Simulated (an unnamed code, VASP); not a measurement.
# SeBr4 (P31c) in two plane-wave programs

Aim: how closely do two programs agree when they are given the same cell, functional and k mesh? Of the first pair: The structure shown is the start of the unnamed-code relaxation below; VASP solves that cell, so the two are compared at the walk's first step.

Main program and level: unnamed code; plane waves, with VASP 6.6.1 beside it; PBEsol.

## Step 1: The structure

The cell holds 80 atoms: 16 Se and 64 Br. Its edges and angles: a = 10.762 Å, b = 10.762 Å, c = 31.501 Å, α = 90.0°, β = 90.0°, γ = 120.0°.

## Step 2: unnamed code: relaxation, PBEsol

The unnamed code runs on its default PAW (the set named soft_2) files.

The two programs are compared at the cell with which this relaxation starts, whose forces are those of its first step.

input.yaml

```yaml
crystal:
  lattice:
    - [10.7615642, 0.0, 0.0]
    - [-5.3807821, 9.319788, 0.0]
    - [0.0, 0.0, 31.501381]
  atoms:
    - { symbol: Se, position: [0.958341, 0.218227, 0.913998] }
    - { symbol: Se, position: [0.92166, 0.559239, 0.604981] }
    - { symbol: Se, position: [0.259886, 0.041659, 0.913998] }
    - { symbol: Se, position: [0.0, 0.0, 0.298717] }
    - { symbol: Se, position: [0.559239, 0.92166, 0.104981] }
    - { symbol: Se, position: [0.740114, 0.781773, 0.413998] }
    - { symbol: Se, position: [0.218227, 0.958341, 0.413998] }
    - { symbol: Se, position: [0.041659, 0.259886, 0.413998] }
    - { symbol: Se, position: [0.637579, 0.07834, 0.604981] }
    - { symbol: Se, position: [0.362421, 0.440761, 0.104981] }
    - { symbol: Se, position: [0.0, 0.0, 0.798717] }
    - { symbol: Se, position: [0.33333333, 0.66666667, 0.219421] }
    - { symbol: Se, position: [0.66666667, 0.33333333, 0.719421] }
    - { symbol: Se, position: [0.07834, 0.637579, 0.104981] }
    - { symbol: Se, position: [0.440761, 0.362421, 0.604981] }
    - { symbol: Se, position: [0.781773, 0.740114, 0.913998] }
    - { symbol: Br, position: [0.437672, 0.922372, 0.560332] }
    - { symbol: Br, position: [0.922372, 0.437672, 0.060332] }
    - { symbol: Br, position: [0.4847, 0.562328, 0.560332] }
    - { symbol: Br, position: [0.278411, 0.861153, 0.954178] }
    - { symbol: Br, position: [0.856667, 0.30323, 0.658675] }
    - { symbol: Br, position: [0.220457, 0.188486, 0.361329] }
    - { symbol: Br, position: [0.991489, 0.187117, 0.259414] }
    - { symbol: Br, position: [0.33333333, 0.66666667, 0.058799] }
    - { symbol: Br, position: [0.582742, 0.721589, 0.954178] }
    - { symbol: Br, position: [0.812883, 0.804372, 0.259414] }
    - { symbol: Br, position: [0.008511, 0.195628, 0.759414] }
    - { symbol: Br, position: [0.880744, 0.495108, 0.758531] }
    - { symbol: Br, position: [0.917669, 0.356368, 0.861885] }
    - { symbol: Br, position: [0.504892, 0.385636, 0.758531] }
    - { symbol: Br, position: [0.811514, 0.031971, 0.361329] }
    - { symbol: Br, position: [0.743444, 0.924174, 0.06198] }
    - { symbol: Br, position: [0.082331, 0.438699, 0.361885] }
    - { symbol: Br, position: [0.66666667, 0.33333333, 0.558799] }
    - { symbol: Br, position: [0.899113, 0.614461, 0.154672] }
    - { symbol: Br, position: [0.758496, 0.167118, 0.959532] }
    - { symbol: Br, position: [0.591378, 0.832882, 0.459532] }
    - { symbol: Br, position: [0.495108, 0.880744, 0.258531] }
    - { symbol: Br, position: [0.5153, 0.077628, 0.060332] }
    - { symbol: Br, position: [0.385636, 0.504892, 0.258531] }
    - { symbol: Br, position: [0.721589, 0.582742, 0.454178] }
    - { symbol: Br, position: [0.077628, 0.5153, 0.560332] }
    - { symbol: Br, position: [0.643632, 0.561301, 0.861885] }
    - { symbol: Br, position: [0.446563, 0.143333, 0.658675] }
    - { symbol: Br, position: [0.0, 0.0, 0.461642] }
    - { symbol: Br, position: [0.119256, 0.614364, 0.258531] }
    - { symbol: Br, position: [0.100887, 0.715348, 0.654672] }
    - { symbol: Br, position: [0.187117, 0.991489, 0.759414] }
    - { symbol: Br, position: [0.0, 0.0, 0.961642] }
    - { symbol: Br, position: [0.832882, 0.591378, 0.959532] }
    - { symbol: Br, position: [0.356368, 0.917669, 0.361885] }
    - { symbol: Br, position: [0.195628, 0.008511, 0.259414] }
    - { symbol: Br, position: [0.417258, 0.138847, 0.454178] }
    - { symbol: Br, position: [0.614461, 0.899113, 0.654672] }
    - { symbol: Br, position: [0.30323, 0.856667, 0.158675] }
    - { symbol: Br, position: [0.18073, 0.256556, 0.06198] }
    - { symbol: Br, position: [0.241504, 0.408622, 0.459532] }
    - { symbol: Br, position: [0.561301, 0.643632, 0.361885] }
    - { symbol: Br, position: [0.284652, 0.385539, 0.654672] }
    - { symbol: Br, position: [0.562328, 0.4847, 0.060332] }
    - { symbol: Br, position: [0.256556, 0.18073, 0.56198] }
    - { symbol: Br, position: [0.188486, 0.220457, 0.861329] }
    - { symbol: Br, position: [0.438699, 0.082331, 0.861885] }
    - { symbol: Br, position: [0.69677, 0.553437, 0.658675] }
    - { symbol: Br, position: [0.614364, 0.119256, 0.758531] }
    - { symbol: Br, position: [0.715348, 0.100887, 0.154672] }
    - { symbol: Br, position: [0.143333, 0.446563, 0.158675] }
    - { symbol: Br, position: [0.81927, 0.075826, 0.56198] }
    - { symbol: Br, position: [0.553437, 0.69677, 0.158675] }
    - { symbol: Br, position: [0.075826, 0.81927, 0.06198] }
    - { symbol: Br, position: [0.385539, 0.284652, 0.154672] }
    - { symbol: Br, position: [0.779543, 0.968029, 0.861329] }
    - { symbol: Br, position: [0.968029, 0.779543, 0.361329] }
    - { symbol: Br, position: [0.031971, 0.811514, 0.861329] }
    - { symbol: Br, position: [0.167118, 0.758496, 0.459532] }
    - { symbol: Br, position: [0.924174, 0.743444, 0.56198] }
    - { symbol: Br, position: [0.138847, 0.417258, 0.954178] }
    - { symbol: Br, position: [0.804372, 0.812883, 0.759414] }
    - { symbol: Br, position: [0.861153, 0.278411, 0.454178] }
    - { symbol: Br, position: [0.408622, 0.241504, 0.959532] }
basis:
  ecutwfc: 420
  xc_grid: 2
hamiltonian:
  xc: pbesol
kpoints:
  mp_grid: { grid: [3, 3, 1] }
scf:
  occupations: { method: fermi_dirac, width: 0.01 }
  max_iter: 150
output:
  forces: true
  stress: true
relax:
  f_tol: 0.01
  max_steps: 60
  cell: {}
checkpoint:
  write: "../pbesol.run"
  compress: false
  write_wavefunctions: false
  write_every: 100000
```

Command:

```sh
$ dft run input.yaml --threads 4 --pin off --max-ram 13189MiB --backend cpu --events-out ev --progress --plain --runs-dir out
```

Numbers of over 12 decimals in the logs are rounded to 6 here.

The program printed:

```text
Engine: dft, x86_64-unknown-linux-gnu
Pseudopotentials: kind: paw
Pseudopotential: Se, paw, valence charge 16, recommended cutoff 420 eV (normal), Se.paw
Pseudopotential: Br, paw, valence charge 7, recommended cutoff 420 eV (normal), Br.paw
Functional definition: PBEsol
  exchange = pbesol_x
  correlation = pbesol_c
Crystal: 80 atoms, lattice volume = 3159.447 Å³
Basis set: ecut = 420 eV, 61683 PW (Γ), exchange–correlation on 144×144×432 points (8 copies of the dense FFT grid, shifted against one another)
Bands: 432, of which v1, the nominal top of the filled ones, is band 352 counted from 1 (351 counted from 0)
Symmetry: 6 space group operations
Space group: P31c (ITA 159), of the structure as read, at distance tolerance 1.5e-4 Å
k-points: 3 of 9 (time reversal used)
Non-local potential: Se, projectors of the file, l = 0: 2, l = 1: 2, l = 2: 3, l = 3: 1
Non-local potential: Br, projectors of the file, l = 0: 2, l = 1: 2, l = 2: 2
PAW form: soft (Blöchl's): semilocal exchange-correlation on the pseudo side does not see the compensation charge
PAW frozen core: Se, regenerated for the run's functional, and the local potential with it (the file was generated under x = pbe(κ = 0.804, μ = 0.219515), c = pbe(β = 0.066725))
PAW frozen core: Br, regenerated for the run's functional, and the local potential with it (the file was generated under x = pbe(κ = 0.804, μ = 0.219515), c = pbe(β = 0.066725))
PAW one-centre angular grid: Se, 590 points (default); XC on 64 Gauss nodes
PAW one-centre angular grid: Br, 110 points (default); XC on 64 Gauss nodes
Initial density: superposition of atomic densities (neutral atoms: chi_scale 0, normalization atom), corrected by the library's trained network
Initial wavefunctions: pseudopotential atomic-orbital guess
Functional: x = pbesol(κ = 0.804, μ = 0.123457), c = pbesol(β = 0.046)
SCF iter   1: F=—  HF=-261932.146483 eV  |F-HF|=—  |Δ(HF+E_count)|=         —  Δρ=2.47e-3  dr2=4.34e-1  ethr=1.77e-3  ⟨swp⟩=6.7  Hψ=5293  notcnv=0  defer=90
preconditioner: auto → Resta (q_TF=auto, 2.124 Å⁻¹)  ε∞=3.5  [insulator: Δε(μ)=2.198 eV  Ē_g=9.722 eV  σ=0.010 eV  W_gap=1.00  n_scr=524 (ndim 8)  ℏωp=15.4 eV  f_vac=0.189  D(μ)=0.00/eV (n_scr^D=0)  ε∞_Penn≈3.5  vacuum switching on, ρ_ref=6.9e-3 e/Å³]
SCF iter   2: F=—  HF=-261932.149047 eV  |F-HF|=—  |Δ(HF+E_count)|=   2.56e-3  Δρ=1.23e-3  dr2=9.18e-2  ethr=6.17e-5  ⟨swp⟩=3.3  Hψ=2334  notcnv=0  defer=183
SCF iter   3: F=—  HF=-261932.141829 eV  |F-HF|=—  |Δ(HF+E_count)|=   7.22e-3  Δρ=6.78e-4  dr2=2.06e-2  ethr=1.30e-5  ⟨swp⟩=6.3  Hψ=1810  notcnv=0  defer=183
SCF iter   4: F=—  HF=-261932.142780 eV  |F-HF|=—  |Δ(HF+E_count)|=   9.50e-4  Δρ=3.71e-4  dr2=1.03e-2  ethr=2.92e-6  ⟨swp⟩=5.0  Hψ=1716  notcnv=0  defer=183
SCF iter   5: F=—  HF=-261932.142102 eV  |F-HF|=—  |Δ(HF+E_count)|=   6.77e-4  Δρ=9.79e-5  dr2=4.80e-4  ethr=1.47e-6  ⟨swp⟩=2.7  Hψ=1569  notcnv=0  defer=183
SCF iter   6: F=—  HF=-261932.142315 eV  |F-HF|=—  |Δ(HF+E_count)|=   2.13e-4  Δρ=4.26e-5  dr2=9.94e-5  ethr=6.82e-8  ⟨swp⟩=2.3  Hψ=2019  notcnv=0  defer=183
SCF iter   7: F=—  HF=-261932.144411 eV  |F-HF|=—  |Δ(HF+E_count)|=   2.10e-3  Δρ=1.59e-5  dr2=2.19e-5  ethr=1.41e-8  ⟨swp⟩=2.0  Hψ=2219  notcnv=0  defer=183
SCF iter   8: F=—  HF=-261932.144411 eV  |F-HF|=—  |Δ(HF+E_count)|=   8.76e-7  Δρ=5.42e-6  dr2=1.40e-6  ethr=3.12e-9  ⟨swp⟩=2.0  Hψ=2169  notcnv=0  defer=183
SCF iter   9: F=—  HF=-261932.144412 eV  |F-HF|=—  |Δ(HF+E_count)|=   1.26e-6  Δρ=2.91e-6  dr2=8.71e-7  ethr=1.99e-10  ⟨swp⟩=2.0  Hψ=2049  notcnv=0  defer=183
SCF iter  10: F=-261932.144412 eV  HF=-261932.144412 eV  |F-HF|=3.31e-8  |Δ(HF+E_count)|=   3.56e-8  Δρ=9.46e-7  dr2=8.70e-8  ethr=1.42e-11  ⟨swp⟩=3.0  Hψ=4076  notcnv=0
SCF 1 converged in 10 iterations: F = -261932.144412 eV  dr2 = 8.70e-8
  greatest PAW one-centre occupation: 1.000 electrons in one spin orbital (limit 2), on the Se atom at site 15 (counted from 0), in its partial waves of l = 2
relax step   1: F+E_penalty+E_count = -261932.14441181 eV  Δ(F+E_penalty+E_count) = +0.000e0 eV  max|allowed force component| = 2.560e-1 eV/Å  Δτ_max = 0.0000 Å  P = -1.288 GPa  Ω = 3159.447 Å³  (10 SCF iters, dr2 threshold 1.00e-7 eV, accepted)
Crystal: 80 atoms, lattice volume = 2899.742 Å³
Basis set: ecut = 420 eV, 56723 PW (Γ), exchange–correlation on 144×144×432 points (8 copies of the dense FFT grid, shifted against one another)
Initial density: handed on by an earlier stage of this run
Initial wavefunctions: those handed on with the density
iter 1 solved again at ethr=6.36e-5 eV; its pass at ethr=3.10e-3 eV (dr2=4.48e-1 eV) is discarded
SCF iter   1: F=—  HF=-261933.106150 eV  |F-HF|=—  |Δ(HF+E_count)|=         —  Δρ=4.80e-3  dr2=4.42e-1  ethr=6.36e-5  ⟨swp⟩=8.7  Hψ=6818  notcnv=0  defer=26
[...]
atom  53  Br    -0.00026500    -0.00074209    -0.00013095
  atom  54  Br    -0.00066411     0.00036020     0.00020551
  atom  55  Br     0.00109355    -0.00292683    -0.00213968
  atom  56  Br     0.00057850     0.00002138     0.00033912
  atom  57  Br    -0.00102365     0.00022673    -0.00017387
  atom  58  Br    -0.00007601    -0.00161291    -0.00042551
  atom  59  Br     0.00064400     0.00039504     0.00020551
  atom  60  Br    -0.00084399     0.00087756     0.00178196
  atom  61  Br    -0.00027073     0.00051169     0.00033912
  atom  62  Br    -0.00176247    -0.00032249     0.00085820
  atom  63  Br     0.00143482    -0.00074063    -0.00042551
  atom  64  Br     0.00198793    -0.00241046    -0.00213968
  atom  65  Br    -0.00090233    -0.00330322     0.00214463
  atom  66  Br    -0.00066411    -0.00036020     0.00020551
  atom  67  Br     0.00198793     0.00241046    -0.00213968
  atom  68  Br    -0.00030777    -0.00049030     0.00033912
  atom  69  Br    -0.00308148     0.00051637    -0.00213968
  atom  70  Br    -0.00027073    -0.00051169     0.00033912
  atom  71  Br     0.00002011     0.00075524     0.00020551
  atom  72  Br     0.00116052    -0.00136510     0.00085820
  atom  73  Br    -0.00176247     0.00032249     0.00085820
  atom  74  Br     0.00060195     0.00168759     0.00085820
  atom  75  Br     0.00070818     0.00077314    -0.00017387
  atom  76  Br     0.00057850    -0.00002138     0.00033912
  atom  77  Br    -0.00051017    -0.00060054    -0.00013095
  atom  78  Br    -0.00010589    -0.00032564    -0.00015902
  atom  79  Br     0.00077517     0.00014155    -0.00013095
  atom  80  Br     0.00070818    -0.00077314    -0.00017387
  max |Σ_I F_I| component: 8.98e-7 eV/Å
--- Stress (GPa, compression-positive) ---
        0.000335      -0.000000       0.000000
       -0.000000       0.000335       0.000000
        0.000000       0.000000      -0.000480
  P = ⅓ Tr σ = 0.0001 GPa (0.001 kbar)
--- Relaxed structure (12 steps of the walk, 12 accepted, 1 SCFs on fresh bases) ---
  F+E_penalty+E_count = -261933.33306363 eV   max|allowed force component| = 4.789e-3 eV/Å   (the final SCF, on the basis selected at the relaxed cell)
  cell:  # Å, volume = 2716.9676 Å³
    - [10.321435, 0, -4.2232733525177137e-17]
    - [-5.160718, 8.938625, 2.111636676258855e-17]
    - [-1.2362416870020324e-16, 0, 29.449209]
  atoms:
    - { symbol: Se, position: [0.970695, 0.228284, 0.914810] }
    - { symbol: Se, position: [0.929255, 0.557567, 0.604048] }
    - { symbol: Se, position: [0.257589, 0.029305, 0.914810] }
    - { symbol: Se, position: [-1.670850085593019e-19, 1.3756418817957914e-19, 0.296382] }
    - { symbol: Se, position: [0.557567, 0.929255, 0.104048] }
    - { symbol: Se, position: [0.742411, 0.771716, 0.414810] }
    - { symbol: Se, position: [0.228284, 0.970695, 0.414810] }
    - { symbol: Se, position: [0.029305, 0.257589, 0.414810] }
    - { symbol: Se, position: [0.628312, 0.070745, 0.604048] }
    - { symbol: Se, position: [0.371688, 0.442433, 0.104048] }
    - { symbol: Se, position: [-1.670850085592988e-19, 1.3756418817957668e-19, 0.796382] }
    - { symbol: Se, position: [0.333333, 0.666667, 0.221599] }
    - { symbol: Se, position: [0.666667, 0.333333, 0.721599] }
    - { symbol: Se, position: [0.070745, 0.628312, 0.104048] }
    - { symbol: Se, position: [0.442433, 0.371688, 0.604048] }
    - { symbol: Se, position: [0.771716, 0.742411, 0.914810] }
    - { symbol: Br, position: [0.425484, 0.921358, 0.553742] }
    - { symbol: Br, position: [0.921358, 0.425484, 0.053742] }
    - { symbol: Br, position: [0.495874, 0.574516, 0.553742] }
    - { symbol: Br, position: [0.267305, 0.834769, 0.955314] }
    - { symbol: Br, position: [0.857794, 0.297254, 0.661031] }
    - { symbol: Br, position: [0.223459, 0.198080, 0.360092] }
    - { symbol: Br, position: [0.990211, 0.192918, 0.254563] }
    - { symbol: Br, position: [0.333333, 0.666667, 0.054846] }
    - { symbol: Br, position: [0.567465, 0.732695, 0.955314] }
    - { symbol: Br, position: [0.807082, 0.797293, 0.254563] }
    - { symbol: Br, position: [0.00978869, 0.202707, 0.754563] }
    - { symbol: Br, position: [0.887360, 0.503428, 0.763994] }
    - { symbol: Br, position: [0.929939, 0.370500, 0.858871] }
    - { symbol: Br, position: [0.496572, 0.383931, 0.763994] }
    - { symbol: Br, position: [0.801920, 0.025378, 0.360092] }
    - { symbol: Br, position: [0.756079, 0.936550, 0.061333] }
    - { symbol: Br, position: [0.070061, 0.440561, 0.358871] }
    - { symbol: Br, position: [0.666667, 0.333333, 0.554846] }
    - { symbol: Br, position: [0.879761, 0.588936, 0.156628] }
    - { symbol: Br, position: [0.767505, 0.185258, 0.964219] }
    - { symbol: Br, position: [0.582247, 0.814742, 0.464219] }
    - { symbol: Br, position: [0.503428, 0.887360, 0.263994] }
    - { symbol: Br, position: [0.504126, 0.078642, 0.053742] }
    - { symbol: Br, position: [0.383931, 0.496572, 0.263994] }
[...]
- { symbol: Br, position: [0.974622, 0.776541, 0.360092] }
    - { symbol: Br, position: [0.025378, 0.801920, 0.860092] }
    - { symbol: Br, position: [0.185258, 0.767505, 0.464219] }
    - { symbol: Br, position: [0.936550, 0.756079, 0.561333] }
    - { symbol: Br, position: [0.165231, 0.432535, 0.955314] }
    - { symbol: Br, position: [0.797293, 0.807082, 0.754563] }
    - { symbol: Br, position: [0.834769, 0.267305, 0.455314] }
    - { symbol: Br, position: [0.417753, 0.232495, 0.964219] }
```

Elapsed: 16 min, on 4 threads of Intel Xeon 6975P-C (Granite Rapids), shared host; peak memory 10 GiB.

[end of part 1 of 2]

[Lines on the potential files, build, host, timing and source positions are cut from VASP's logs without a mark.]

[Logs are printed without paths, hosts, clocks, repeated set-up lines and the standing remarks that a program may print on its own settings, such as how far it seeks lower states.]

[Hosts, paths, dates, database ids (printed as entryN), source tags and the programs' standing remarks are cut or masked in the printed files.]

[VASP runs that did not converge can be left out without a line of their own.]
